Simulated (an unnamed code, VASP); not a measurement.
## AlGaP2 in two plane-wave programs

Wanted: the spread between two codes on one cell, functional and k mesh. The cell is taken from a series of runs on this material, whose earlier steps may have relaxed, scaled, displaced or heated it; both programs get it as it stands.

Program: the unnamed code. Level of theory: plane waves, with VASP 6.6.1 beside it; PBEsol. Results are calculated unless marked as measured.

## Step 1: Starting point

It takes space group P-4m2 (No. 115, tetragonal). The conventional cell has a = 3.859 Å, b = 3.859 Å, c = 5.452 Å, α = 90.00°, β = 90.00°, γ = 90.00°. Al has 4 P at 2.36 Å nearest. Ga has 4 P at 2.36 Å nearest. Nearest to P lie 2 Ga at 2.36 Å and 2 Al at 2.36 Å. Farther neighbours are not listed.

Coordinates:

```cif
data_structure
_symmetry_space_group_name_H-M 'P-4m2'
_symmetry_Int_Tables_number 115
_cell_length_a 3.8591
_cell_length_b 3.8591
_cell_length_c 5.4523
_cell_angle_alpha 90.000
_cell_angle_beta 90.000
_cell_angle_gamma 90.000
_cell_volume 81.20
loop_
_atom_site_label
_atom_site_type_symbol
_atom_site_symmetry_multiplicity
_atom_site_Wyckoff_symbol
_atom_site_fract_x
_atom_site_fract_y
_atom_site_fract_z
_atom_site_occupancy
Al1 Al 1 c 0.50000 0.50000 0.50000 1
Ga1 Ga 1 a 0.00000 0.00000 0.00000 1
P1 P 2 g 0.00000 0.50000 0.24968 1
```

## Step 2: VASP: zone-centre phonons, PBEsol

Second derivatives magnify differences that forces hide, and they need a tight electronic threshold.

Lines of VASP's logs that name or quote its potential files are left out.

File INCAR:

```
SYSTEM = AlGaP2
PREC = Accurate
ENCUT = 500
EDIFF = 1E-08
NELM = 120
ISMEAR = -1
SIGMA = 0.1
LREAL = .FALSE.
ALGO = Normal
GGA = PS
NELECT = 26.04
NBANDS = 19
LORBIT = 11
LWAVE = .FALSE.
LCHARG = .FALSE.
ISIF = 2
IBRION = 8
LASPH = .TRUE.
GGA_COMPAT = .FALSE.
KPAR = 2
```

File POSCAR:

```
AlGaP2
1.0
    3.8590823441      0.0000000000      0.0000000000
    0.0000000000      3.8590823441      0.0000000000
    0.0000000000      0.0000000000      5.4523478643
Al Ga P
1 1 2
Direct
    0.5000000000      0.5000000000      0.5000000000
    0.0000000000      0.0000000000      0.0000000000
    0.0000000000      0.5000000000      0.2496783549
    0.5000000000      0.0000000000      0.7503216451
```

File KPOINTS:

```
Automatic mesh
0
Gamma
10 10 6
0 0 0
```

The projector-augmented-wave data sets are Al, Ga_d and P (PBE family, release 64).

Launch:

```
$ mpirun -np 2 vasp_std
```

Numbers of over 12 decimals in the logs are rounded to 6 here.

The log of the run:

```text
[banner, memory and clock lines left out]
running    2 mpi-ranks, on    1 nodes
 distrk:  each k-point on    1 cores,    2 groups
 distr:  one band on    1 cores,    1 groups

 POSCAR found type information on POSCAR AlGaP
 POSCAR found :  3 types and       4 ions
|                                                                             |
|               ----> ADVICE to this user running VASP <----                  |
|                                                                             |
|     You enforced a specific xc type in the INCAR file but a different       |
|     [... a line on the potential file left out ...]
|     I HOPE YOU KNOW WHAT YOU ARE DOING!                                     |
|                                                                             |

 LDA part: xc-table for (Slater+PW92), standard interpolation
 POSCAR, INCAR and KPOINTS ok, starting setup
 FFT: planning ... GRIDC
 FFT: planning ... GRID_SOFT
 FFT: planning ... GRID
 WAVECAR not read
 entering main loop
       N       E                     dE             d eps       ncg     rms          rms(c)
DAV:   1     0.136262383079E+03    0.13626E+03   -0.11894E+04  3252   0.155E+03
DAV:   2    -0.672504710468E+01   -0.14299E+03   -0.13750E+03  3532   0.334E+02
DAV:   3    -0.208618842026E+02   -0.14137E+02   -0.13858E+02  3780   0.891E+01
DAV:   4    -0.213228358825E+02   -0.46095E+00   -0.45964E+00  4247   0.158E+01
DAV:   5    -0.213321306804E+02   -0.92948E-02   -0.92911E-02  4104   0.210E+00BRMIX: very serious problems
 the old and the new charge density differ
 old charge density:    26.00000 new   26.04000
BRMIX: very serious problems
 the old and the new charge density differ
 old charge density:    26.00000 new   26.04000
    0.606E+00
DAV:   6    -0.207566340350E+02    0.57550E+00   -0.10398E+00  5009   0.142E+01    0.384E+00
DAV:   7    -0.206685462180E+02    0.88088E-01   -0.40510E-01  3698   0.336E+00    0.141E+00
DAV:   8    -0.206635760469E+02    0.49702E-02   -0.35266E-02  4319   0.219E+00    0.274E-01
DAV:   9    -0.206637549579E+02   -0.17891E-03   -0.25062E-03  4406   0.779E-01    0.102E-01
DAV:  10    -0.206637804375E+02   -0.25480E-04   -0.24732E-04  3841   0.114E-01    0.398E-02
DAV:  11    -0.206638316299E+02   -0.51192E-04   -0.68499E-05  3637   0.668E-02    0.129E-02
DAV:  12    -0.206638317402E+02   -0.11034E-06   -0.51232E-06  4298   0.160E-02    0.106E-02
DAV:  13    -0.206638321512E+02   -0.41092E-06   -0.92426E-07  3756   0.644E-03    0.194E-03
DAV:  14    -0.206638321691E+02   -0.17937E-07   -0.90122E-08  4383   0.423E-03    0.407E-04
DAV:  15    -0.206638321938E+02   -0.24664E-07   -0.12707E-08  2308   0.107E-03    0.217E-04
DAV:  16    -0.206638321888E+02    0.49558E-08   -0.30826E-09  2058   0.605E-04
   1 F= -.20663832E+02 E0= -.20659467E+02  d E =-.872996E-02
 Linear response reoptimize wavefunctions to high precision
DAV:   1    -0.206638321861E+02    0.27144E-08   -0.10430E-09  2196   0.472E-04
DAV:   2    -0.206638321862E+02   -0.70941E-10   -0.36533E-10  2004   0.177E-04
 Linear response DOF=           7
 Linear response progress:
  Degree of freedom:   1/  7
       N       E                     dE             d eps       ncg     rms          rms(c)
RMM:   1    -0.810484847003E-02   -0.81048E-02    0.70778E-03 16450   0.503E-01
RMM:   2    -0.688690436633E-02    0.12179E-02   -0.99887E-04 13910   0.160E-01    0.786E-02
RMM:   3    -0.680238585216E-02    0.84519E-04   -0.15764E-04 15127   0.624E-02    0.430E-02
RMM:   4    -0.679503493767E-02    0.73509E-05   -0.76042E-05 15273   0.353E-02    0.110E-02
RMM:   5    -0.677687074787E-02    0.18164E-04   -0.49009E-06 14958   0.132E-02    0.237E-03
RMM:   6    -0.677611219639E-02    0.75855E-06   -0.51823E-07 14722   0.437E-03    0.906E-04
RMM:   7    -0.677417752256E-02    0.19347E-05   -0.16785E-07 15332   0.236E-03    0.197E-04
RMM:   8    -0.677398368328E-02    0.19384E-06    0.76496E-09 15544   0.874E-04    0.169E-04
RMM:   9    -0.677385157287E-02    0.13211E-06    0.11604E-08 15665   0.363E-04    0.645E-05
RMM:  10    -0.677400709448E-02   -0.15552E-06   -0.14321E-08 15483   0.174E-04    0.357E-05
RMM:  11    -0.677399980634E-02    0.72881E-08   -0.21551E-09 15865   0.626E-05    0.903E-06
 first order change of Fermi-energy  -0.89609E-05
 force on displaced ion       1 direction 1 :  -9.756   0.000  -0.001
 Linear response progress:
  Degree of freedom:   2/  7
       N       E                     dE             d eps       ncg     rms          rms(c)
RMM:   1    -0.132091259626E-01   -0.13209E-01   -0.10081E-02 12974   0.592E-01
RMM:   2    -0.840700030498E-02    0.48021E-02   -0.20529E-03 10337   0.219E-01    0.883E-02
RMM:   3    -0.829860685881E-02    0.10839E-03   -0.19948E-04 11403   0.802E-02    0.440E-02
RMM:   4    -0.821639428211E-02    0.82213E-04   -0.37519E-05 11067   0.371E-02    0.110E-02
RMM:   5    -0.820783392369E-02    0.85604E-05   -0.14180E-05 11630   0.147E-02    0.417E-03
RMM:   6    -0.820358442538E-02    0.42495E-05    0.12613E-06 11364   0.596E-03    0.147E-03
RMM:   7    -0.820396127209E-02   -0.37685E-06   -0.16112E-06 11438   0.225E-03    0.863E-04
RMM:   8    -0.820354118777E-02    0.42008E-06   -0.81329E-07 11311   0.100E-03    0.216E-04
RMM:   9    -0.820340085788E-02    0.14033E-06   -0.47539E-08 11278   0.402E-04    0.681E-05
[...]
RMM:  12    -0.164881135285E+00    0.61704E-07    0.24191E-07 16125   0.207E-04    0.502E-06
RMM:  13    -0.164881116657E+00    0.18628E-07    0.24866E-07 16386   0.120E-04    0.462E-06
RMM:  14    -0.164881102399E+00    0.14258E-07    0.13111E-07 16342   0.762E-05    0.100E-06
RMM:  15    -0.164881104472E+00   -0.20730E-08    0.93064E-08 16056   0.534E-05    0.117E-06
 first order change of Fermi-energy  -0.60652E-05
 force on displaced ion       2 direction 1 :  -8.645   0.000   0.003
 Linear response progress:
  Degree of freedom:   4/  7
       N       E                     dE             d eps       ncg     rms          rms(c)
RMM:   1    -0.171110734036E+00   -0.17111E+00    0.10036E-01  6898   0.840E+00
RMM:   2    -0.169119971952E+00    0.19908E-02   -0.35910E-02 10109   0.137E+00    0.744E-02
RMM:   3    -0.168868266945E+00    0.25171E-03   -0.55454E-03 10910   0.431E-01    0.481E-02
RMM:   4    -0.168731139111E+00    0.13713E-03   -0.20191E-03 11612   0.177E-01    0.230E-02
RMM:   5    -0.168655092345E+00    0.76047E-04   -0.11364E-04 11226   0.505E-02    0.599E-03
RMM:   6    -0.168648549063E+00    0.65433E-05   -0.14980E-05 11263   0.191E-02    0.198E-03
RMM:   7    -0.168651171565E+00   -0.26225E-05   -0.44888E-06 11557   0.868E-03    0.529E-04
RMM:   8    -0.168652464687E+00   -0.12931E-05   -0.19485E-06 11183   0.372E-03    0.278E-04
RMM:   9    -0.168652457705E+00    0.69819E-08   -0.41872E-07 11570   0.181E-03    0.790E-05
RMM:  10    -0.168652115937E+00    0.34177E-06   -0.37955E-07 11311   0.865E-04    0.482E-05
RMM:  11    -0.168651859708E+00    0.25623E-06   -0.74657E-08 11739   0.421E-04    0.235E-05
RMM:  12    -0.168651889087E+00   -0.29379E-07   -0.89661E-08 11653   0.210E-04    0.607E-06
RMM:  13    -0.168651896030E+00   -0.69434E-08    0.28256E-08 11949   0.117E-04    0.544E-06
 first order change of Fermi-energy  -0.25658E-04
 force on displaced ion       2 direction 3 :   0.000   0.000 -11.915
 Linear response progress:
  Degree of freedom:   5/  7
       N       E                     dE             d eps       ncg     rms          rms(c)
RMM:   1    -0.544139014654E-01   -0.54414E-01    0.21717E-02 17002   0.123E+00
RMM:   2    -0.504010654533E-01    0.40128E-02   -0.33437E-03 13555   0.352E-01    0.115E-01
RMM:   3    -0.506182947544E-01   -0.21723E-03   -0.40422E-04 14680   0.117E-01    0.555E-02
RMM:   4    -0.509606121208E-01   -0.34232E-03   -0.14475E-04 14776   0.573E-02    0.155E-02
RMM:   5    -0.509877567799E-01   -0.27145E-04   -0.14613E-05 15575   0.211E-02    0.724E-03
RMM:   6    -0.509780430907E-01    0.97137E-05   -0.19156E-06 15050   0.750E-03    0.479E-03
RMM:   7    -0.509811874085E-01   -0.31443E-05   -0.40621E-07 15465   0.317E-03    0.803E-04
RMM:   8    -0.509790339522E-01    0.21535E-05   -0.27333E-08 15373   0.117E-03    0.381E-04
RMM:   9    -0.509781337618E-01    0.90019E-06    0.39860E-08 15470   0.450E-04    0.190E-04
RMM:  10    -0.509786781528E-01   -0.54439E-06    0.37087E-08 15319   0.210E-04    0.142E-05
RMM:  11    -0.509786031887E-01    0.74964E-07    0.45331E-08 16230   0.984E-05    0.851E-06
RMM:  12    -0.509786158998E-01   -0.12711E-07   -0.84556E-09 15730   0.586E-05    0.160E-05
RMM:  13    -0.509785996644E-01    0.16235E-07    0.81749E-08 15483   0.435E-05    0.238E-06
RMM:  14    -0.509785939490E-01    0.57154E-08   -0.48180E-11 13220   0.361E-05    0.172E-06
 first order change of Fermi-energy   0.77873E-05
 force on displaced ion       3 direction 1 : -10.861   0.000   0.000
 Linear response progress:
  Degree of freedom:   6/  7
       N       E                     dE             d eps       ncg     rms          rms(c)
RMM:   1    -0.538956767477E-01   -0.53896E-01    0.96418E-03 17678   0.170E+00
RMM:   2    -0.493283407039E-01    0.45673E-02   -0.62700E-03 13049   0.480E-01    0.116E-01
RMM:   3    -0.494657794318E-01   -0.13744E-03   -0.59152E-04 14824   0.163E-01    0.535E-02
RMM:   4    -0.497304516280E-01   -0.26467E-03   -0.13917E-04 14920   0.678E-02    0.144E-02
RMM:   5    -0.497644363702E-01   -0.33985E-04   -0.13772E-05 15482   0.245E-02    0.615E-03
RMM:   6    -0.497468345593E-01    0.17602E-04   -0.24035E-06 15182   0.930E-03    0.384E-03
RMM:   7    -0.497496986919E-01   -0.28641E-05   -0.57779E-07 15533   0.317E-03    0.239E-03
RMM:   8    -0.497478264573E-01    0.18722E-05   -0.30529E-07 15003   0.144E-03    0.113E-04
RMM:   9    -0.497468183792E-01    0.10081E-05   -0.36298E-08 15606   0.490E-04    0.117E-04
RMM:  10    -0.497466590090E-01    0.15937E-06   -0.19771E-08 15487   0.200E-04    0.923E-06
RMM:  11    -0.497467279898E-01   -0.68981E-07   -0.30023E-08 15629   0.946E-05    0.548E-06
RMM:  12    -0.497467026384E-01    0.25351E-07   -0.22179E-08 16120   0.557E-05    0.290E-06
RMM:  13    -0.497467138790E-01   -0.11241E-07   -0.28917E-08 15601   0.402E-05    0.483E-07
RMM:  14    -0.497467210864E-01   -0.72074E-08    0.42836E-09 13705   0.340E-05    0.288E-07
 first order change of Fermi-energy   0.15184E-04
 force on displaced ion       3 direction 2 :   0.000 -10.122  -0.000
 Linear response progress:
  Degree of freedom:   7/  7
       N       E                     dE             d eps       ncg     rms          rms(c)
RMM:   1    -0.610896905643E-01   -0.61090E-01    0.23324E-02 12190   0.156E+00
RMM:   2    -0.566823674959E-01    0.44073E-02   -0.50250E-03 10296   0.412E-01    0.114E-01
RMM:   3    -0.568105075975E-01   -0.12814E-03   -0.58773E-04 11121   0.145E-01    0.522E-02
RMM:   4    -0.570033651247E-01   -0.19286E-03   -0.13046E-04 11160   0.633E-02    0.183E-02
RMM:   5    -0.570568879549E-01   -0.53523E-04   -0.16514E-05 11745   0.266E-02    0.654E-03
RMM:   6    -0.570502493745E-01    0.66386E-05   -0.15145E-06 11137   0.880E-03    0.487E-03
RMM:   7    -0.570496294738E-01    0.61990E-06   -0.31166E-07 11697   0.374E-03    0.419E-04
RMM:   8    -0.570493707017E-01    0.25877E-06   -0.98338E-08 11576   0.137E-03    0.457E-04
RMM:   9    -0.570492621661E-01    0.10854E-06   -0.75129E-08 11274   0.559E-04    0.132E-04
RMM:  10    -0.570492893199E-01   -0.27154E-07   -0.53876E-08 11651   0.217E-04    0.304E-05
RMM:  11    -0.570491989224E-01    0.90398E-07   -0.42018E-08 11942   0.101E-04    0.763E-06
RMM:  12    -0.570492124759E-01   -0.13553E-07   -0.63016E-08 11892   0.588E-05    0.526E-06
RMM:  13    -0.570492135036E-01   -0.10277E-08   -0.65026E-08 11720   0.428E-05    0.352E-06
 first order change of Fermi-energy  -0.36766E+00
 force on displaced ion       3 direction 3 :   0.000   0.000 -11.889
 Linear response finished
```

Hardware: 2 MPI ranks of Intel Xeon Platinum 8488C (Sapphire Rapids), shared host.

[end of part 1 of 2]

[Lines on the potential files, build, host, timing and source positions are cut from VASP's logs without a mark.]

[Logs are printed without paths, hosts, clocks, repeated set-up lines and the standing remarks that a program may print on its own settings, such as how far it seeks lower states.]

[Hosts, paths, dates, database ids (printed as entryN), source tags and the programs' standing remarks are cut or masked in the printed files.]

[VASP runs that did not converge can be left out without a line of their own.]
